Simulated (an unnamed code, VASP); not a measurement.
One calculation of Si, two programs

```
Si
1.0
     3.88507    0.00000    0.00000
    -1.94254    3.36457    0.00000
     0.00000    0.00000    6.25380
Si
4
Direct
  0.33333 0.66667 0.06765
  0.66667 0.33333 0.56765
  0.33333 0.66667 0.43235
  0.66667 0.33333 0.93235
```

Alike in both runs: task single point; functional PBE; k mesh 12 × 12 × 6; occupations gaussian, width 0.05 eV; no spin polarisation.

```csv
,VASP,unnamed code
version,VASP 6.6.1,unnamed code
potentials or method,"VASP PAW PBE potentials, release 64 (Si), cutoff 520 eV","scalar-relativistic, plane waves, PAW"
valence electrons in the cell,16,16
```

|  | VASP | unnamed code | unnamed code less VASP |
| --- | --- | --- | --- |
| gap on the k mesh at the Fermi level (eV) | 0.24 | 0.24 | -0.001 |
| least direct gap on the mesh (eV) | 0.64 | 0.64 | -0.004 |
| pressure (GPa) | 0.4 | 0.4 | +0.06 |
| traceless stress, the component that is largest in VASP (GPa) | 6.82 | 6.84 | +0.018 |
| rms of the force components (eV/Å) | 0.682 | 0.684 | +0.0021 |

Atom by atom the forces differ by 0.002 eV/Å (rms over components). With one functional, cell and mesh, what is left measures potentials, basis and numerics.

Run times:

|  | VASP | unnamed code |
| --- | --- | --- |
| wall time | not given | 4.3 s |
| run on | 1 core | 2 threads |
| processor | Intel Xeon 8259CL | Arm Neoverse N1 |
| launch command | `mpirun -np 1 vasp_std > vasp.out` | `dft run input.yaml --threads 2 --pin off --max-ram 4096MiB --backend cpu --events-out ev --progress --plain --runs-dir out` |

Each run was timed once on a host shared with other jobs, which can slow it. A time includes anything else that the run computed. The unnamed code was a development build. These times show the scale of the cost.
